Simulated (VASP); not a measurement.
# CdPd (P4/mmm) in VASP: notebook, part 2 of 2

VASP 6.6.1.

**3. Single point, r2SCAN (16.39 Å³/atom)**

This run uses another cell than the first one, of 16.39 Å³/atom.

POSCAR

```
CdPd
1.0
    3.0074863383      0.0000000000      0.0000000000
    0.0000000000      3.0074863383      0.0000000000
    0.0000000000      0.0000000000      3.6244162925
Cd Pd
1 1
Direct
    0.0000000000      0.0000000000      0.0000000000
    0.5000000000      0.5000000000      0.5000000000
```

INCAR.step1

```
SYSTEM = CdPd
ALGO = Normal
EDIFF = 1E-4
ENCUT = 520
GGA = PE
ISMEAR = 0
LASPH = .True.
LCHARG = .False.
LREAL = .False.
LWAVE = .True.
NBANDS = 18
NELM = 100
PREC = Accurate
SIGMA = 0.1
```

INCAR.step2

```
SYSTEM = CdPd
ALGO = Normal
EDIFF = 1E-7
ENCUT = 520
ISIF = 2
ISMEAR = 0
ISTART = 1
LASPH = .True.
LCHARG = .False.
LMIXTAU = .True.
LREAL = .False.
LWAVE = .False.
METAGGA = R2SCAN
NBANDS = 18
NELM = 100
PREC = Accurate
SIGMA = 0.1
```

KPOINTS

```
k-points
0
Gamma
  14 14 12
  0 0 0
```

Potentials or basis: VASP PAW PBE potentials, release 64 (Cd, Pd).

Command:

```
$ cat potpaw_PBE.64/Cd/POTCAR potpaw_PBE.64/Pd/POTCAR > POTCAR
$ cp INCAR.step1 INCAR
$ mpirun -np 1 vasp_std > vasp.out
$ cp INCAR.step2 INCAR
$ mpirun -np 1 vasp_std > vasp.out
```

OUTCAR:

```text
SYSTEM = CdPd
   EDIFF = 1E-7
   ENCUT = 520
   ISIF = 2
   ISMEAR = 0
   ISTART = 1
   LASPH = .True.
   LREAL = .False.
   METAGGA = R2SCAN
   NELM = 100
   PREC = Accurate

 ion  position               nearest neighbor table
   1  0.000  0.000  0.000-   2 2.79   2 2.79   2 2.79   2 2.79   2 2.79   2 2.79   2 2.79   2 2.79

   2  0.500  0.500  0.500-   1 2.79   1 2.79   1 2.79   1 2.79   1 2.79   1 2.79   1 2.79   1 2.79

  LATTYP: Found a simple tetragonal cell.
 ALAT       =     3.0074863383
 C/A-ratio  =     1.2051314237

  Lattice vectors:

 A1 = (   3.0074863383,   0.0000000000,   0.0000000000)
 A2 = (   0.0000000000,   3.0074863383,   0.0000000000)
 A3 = (   0.0000000000,   0.0000000000,   3.6244162925)

Analysis of symmetry for initial positions (statically):
=====================================================================
 Subroutine PRICEL returns:
 Original cell was already a primitive cell.

 Routine SETGRP: Setting up the symmetry group for a
 simple tetragonal supercell.

 Subroutine GETGRP returns: Found 16 space group operations
 (whereof 16 operations were pure point group operations)
 out of a pool of 16 trial point group operations.

The static configuration has the point symmetry D_4h.

Analysis of symmetry for dynamics (positions and initial velocities):
=====================================================================
 Subroutine PRICEL returns:
 Original cell was already a primitive cell.

 Routine SETGRP: Setting up the symmetry group for a
 simple tetragonal supercell.

 Subroutine GETGRP returns: Found 16 space group operations
 (whereof 16 operations were pure point group operations)
 out of a pool of 16 trial point group operations.

The dynamic configuration has the point symmetry D_4h.

 Subroutine INISYM returns: Found 16 space group operations
 (whereof 16 operations are pure point group operations),
[... 112 lines left out ...]
   EFERMI_NEDOS =   21; number of points for ismear=-14 and -15
   IALGO  =     38    algorithm
   IMIX   =      4    mixing-type and parameters
     AMIX     =   0.40;   BMIX     =  1.00
     AMIX_MAG =   1.60;   BMIX_MAG =  1.00
  volume/ion in A,a.u.               =      16.39       110.61
  Fermi-wavevector in a.u.,A,eV,Ry     =   1.433290  2.708524 27.950705  2.054319
  Thomas-Fermi vector in A             =   2.552824
   LORBIT       =      0    0 simple, 1 ext, 2 COOP (PROOUT), +10 PAW based schemes
   METAGGA = R2SCAN    functional components
   LHFCALC =     F    Hartree Fock is set to
   AEXX    =    0.0000 exact exchange contribution
   IVDW    =     0    specifies the selected vdW correction
   LEPSILON=     F    determine dielectric tensor
   LRPA    =     F    only Hartree local field effects (RPA)
 non-spin polarized calculation
 Gauss-broadening in eV      SIGMA  =   0.10
  energy-cutoff  :      520.00
  volume of cell :       32.78
 maximum number of plane-waves:       910
 NGX is ok and might be reduce to    24
   NGX = 11   NGY = 11   NGZ = 13

 number of electron      22.0000001 magnetization

 Free energy of the ion-electron system (eV)
  ---------------------------------------------------
  ext. energy  EPLUGINS =         0.00000000
  ---------------------------------------------------
  free energy    TOTEN  =       -43.91812161 eV

  energy without entropy =      -43.91607746  energy(sigma->0) =      -43.91709953

 E-fermi :   6.6132     XC(G=0): -13.4440

 val. band max:        6.5773141562   @ k =   0.5000   0.5000   0.0000
 cond. band min:       6.6263952907   @ k =   0.2857   0.1429   0.4167
 fundamental gap:      0.0490811345
 Fermi energy:         6.6132014336

 k-point     1 :       0.0000    0.0000    0.0000
  band No.  band energies     occupation
      1      -3.4558      2.00000
      2      -3.2609      2.00000
      3      -2.4563      2.00000
      4      -2.3349      2.00000
      5      -2.3349      2.00000
      6      -2.0812      2.00000
[... 481 lines left out ...]
      5      -2.4554      2.00000
      6       0.8571      2.00000
[... 10 lines left out ...]
     17      20.6533      0.00000
     18      20.9548      0.00000

 [... further k-points ...]

------------------------ aborting loop because EDIFF is reached ----------------------------------------

  FORCE on cell =-STRESS in cart. coord.  units (eV):
  Direction    XX          YY          ZZ          XY          YZ          ZX
  --------------------------------------------------------------------------------------
  -------------------------------------------------------------------------------------
  Total        1.1198365      1.1198365      1.1954435      0.0000000      0.0000000      0.0000000
  in kB       54.7292904     54.7292904     58.4243959      0.0000000      0.0000000      0.0000000
  external PRESSURE =      55.9609922 kB  Pullay stress =       0.0000000 kB

 VOLUME and BASIS-vectors are now :
 -----------------------------------------------------------------------------
  energy-cutoff  :      520.00
  volume of cell :       32.78
      direct lattice vectors                 reciprocal lattice vectors
     3.007486338  0.000000000  0.000000000     0.332503589  0.000000000  0.000000000
     0.000000000  3.007486338  0.000000000     0.000000000  0.332503589  0.000000000
     0.000000000  0.000000000  3.624416292     0.000000000  0.000000000  0.275906496

 POSITION                                       TOTAL-FORCE (eV/Angst)
 -----------------------------------------------------------------------------------
      0.00000      0.00000      0.00000         0.000000      0.000000      0.000000
      1.50374      1.50374      1.81221         0.000000      0.000000      0.000000
 -----------------------------------------------------------------------------------
    total drift:                                0.000000      0.000000     -0.000000

  FREE ENERGIE OF THE ION-ELECTRON SYSTEM (eV)
  ---------------------------------------------------
  free  energy   TOTEN  =       -43.9181216063 eV

  energy  without entropy=      -43.9160774608  energy(sigma->0) =      -43.91709953
```

OUTCAR.step1:

```text
SYSTEM = CdPd
   EDIFF = 1E-4
   ENCUT = 520
   GGA = PE
   ISMEAR = 0
   LASPH = .True.
   LREAL = .False.
[... 727 lines left out ...]
      0.00000      0.00000      0.00000         0.000000      0.000000      0.000000
      1.50374      1.50374      1.81221         0.000000      0.000000      0.000000
 -----------------------------------------------------------------------------------
    total drift:                                0.000000      0.000000     -0.000000

  FREE ENERGIE OF THE ION-ELECTRON SYSTEM (eV)
  ---------------------------------------------------
  free  energy   TOTEN  =        -6.7027666399 eV

  energy  without entropy=       -6.7007548643  energy(sigma->0) =       -6.70176075
```

OSZICAR.step1:

```text
N       E                     dE             d eps       ncg     rms          rms(c)
DAV:   1     0.148263650771E+03    0.14826E+03   -0.12308E+04  9432   0.125E+03
DAV:   2    -0.377908032994E+01   -0.15204E+03   -0.14460E+03  9376   0.305E+02
DAV:   3    -0.694125493452E+01   -0.31622E+01   -0.31541E+01 10450   0.506E+01
DAV:   4    -0.695457220478E+01   -0.13317E-01   -0.13316E-01  9996   0.291E+00
DAV:   5    -0.695473500834E+01   -0.16280E-03   -0.16280E-03 10012   0.363E-01    0.777E+00
DAV:   6    -0.673720504178E+01    0.21753E+00   -0.33261E-01 10330   0.932E+00    0.568E+00
DAV:   7    -0.670616296180E+01    0.31042E-01   -0.85048E-02  9864   0.284E+00    0.207E+00
DAV:   8    -0.670339995620E+01    0.27630E-02   -0.15567E-02  9562   0.117E+00    0.433E-01
DAV:   9    -0.670274931964E+01    0.65064E-03   -0.29537E-03  9466   0.601E-01    0.969E-02
DAV:  10    -0.670276663988E+01   -0.17320E-04   -0.75177E-05  6520   0.761E-02
   1 F= -.67027666E+01 E0= -.67017608E+01  d E =-.201178E-02
```

It took 3.4 min on 1 thread of Intel Xeon Platinum 8375C at 2.90GHz (Ice Lake), shared host; peak memory 0.28 GiB.

What came out:

| Item | Value |
| --- | --- |
| Free energy | -43.9181 eV |
| Pressure | 5.6 GPa |
| Band gap on the k mesh | zero (bands 11 and 12 overlap by 6.20 eV) |

Caveat: the cell stands under pressure; the PAW data sets were made with another functional, which shifts forces and pressure a little.

**4. Single point, r2SCAN**

This run uses another cell than the first one, of 16.64 Å³/atom.

POSCAR

```
CdPd
1.0
    3.0276000000      0.0000000000      0.0000000000
    0.0000000000      3.0276000000      0.0000000000
    0.0000000000      0.0000000000      3.6310000000
Cd Pd
1 1
Direct
    0.0000000000      0.0000000000      0.0000000000
    0.5000000000      0.5000000000      0.5000000000
```

INCAR.step1

```
SYSTEM = CdPd
  ALGO = Normal
  EDIFF = 1E-4
  ENCUT = 520
  GGA = PE
  ISMEAR = 0
  LASPH = .TRUE.
  LCHARG = .FALSE.
  LREAL = .FALSE.
  LWAVE = .TRUE.
  NBANDS = 18
  NELM = 100
  PREC = Accurate
  SIGMA = 0.1
```

INCAR.step2

```
SYSTEM = CdPd
  ALGO = Normal
  EDIFF = 1E-6
  ENCUT = 520
  ISIF = 2
  ISMEAR = 0
  ISTART = 1
  LASPH = .TRUE.
  LCHARG = .TRUE.
  LELF = .TRUE.
  LMIXTAU = .TRUE.
  LREAL = .FALSE.
  LVHAR = .TRUE.
  LWAVE = .FALSE.
  METAGGA = R2SCAN
  NBANDS = 18
  NELM = 100
  PREC = Accurate
  SIGMA = 0.1
```

KPOINTS

```
k-points
0
G
  14 14 12
  0 0 0
```

Command:

```
$ cat potpaw_PBE.64/Cd/POTCAR potpaw_PBE.64/Pd/POTCAR > POTCAR
$ cp INCAR.step1 INCAR
$ mpirun -np 1 vasp_std > vasp.out
$ cp INCAR.step2 INCAR
$ mpirun -np 1 vasp_std > vasp.out
```

It took 3.4 min on 1 thread of Intel Xeon Platinum 8375C at 2.90GHz (Ice Lake), shared host; peak memory 0.28 GiB.

The run converged. Its results:

- Free energy: -43.9317 eV
- Pressure: 3.3 GPa
- Band gap on the k mesh: zero (bands 11 and 12 overlap by 6.05 eV)

Stress tensor (GPa, compression positive):
```
3.14 0.00 0.00
0.00 3.14 0.00
0.00 0.00 3.65
```

Levels at points of the mesh, in eV from the Fermi level:
| k point | band 9 | band 10 | band 11 | band 12 | band 13 | band 14 |
| --- | --- | --- | --- | --- | --- | --- |
| (0.00, 0.00, 0.00) | -1.96 | -1.96 | -1.69 | 3.27 | 8.61 | 8.61 |
| (0.50, 0.00, 0.00) | -3.57 | -2.71 | -2.17 | 0.15 | 10.58 | 10.62 |
| (0.50, 0.50, 0.00) | -2.43 | -1.02 | -0.03 | -0.03 | 5.00 | 5.60 |
| (0.00, 0.00, 0.50) | -2.63 | -2.63 | -1.90 | -1.79 | 13.51 | 13.51 |
| (0.50, 0.00, 0.50) | -1.99 | -1.68 | -1.39 | -0.78 | 3.36 | 3.87 |
| (0.50, 0.50, 0.50) | -1.85 | -1.01 | 4.18 | 5.73 | 5.73 | 5.90 |

Caveat: the cell stands under pressure; the PAW data sets were made with another functional, which shifts forces and pressure a little.

**5. Summary**

```tsv
cell	gap on the mesh (eV)	pressure (GPa)
a = 2.974, b = 2.974, c = 3.591 Å, 2 atoms	none	11.0
a = 3.007, b = 3.007, c = 3.624 Å, 2 atoms	none	5.6
a = 3.028, b = 3.028, c = 3.631 Å, 2 atoms	none	3.3
```

Alike in all rows: task single point; level r2SCAN; potentials or basis VASP PAW PBE potentials, release 64 (Cd, Pd); no spin polarisation; k mesh 14 × 14 × 12; cutoff (eV) 520; smearing gaussian 0.1 eV.

Caveats: the cell stands under pressure; the PAW data sets were made with another functional, which shifts forces and pressure a little.

Total energies depend on the potentials used, so only differences within one code and one set of settings carry meaning.

The gap in the log of VASP goes by the Fermi energy; the results here count the filled bands.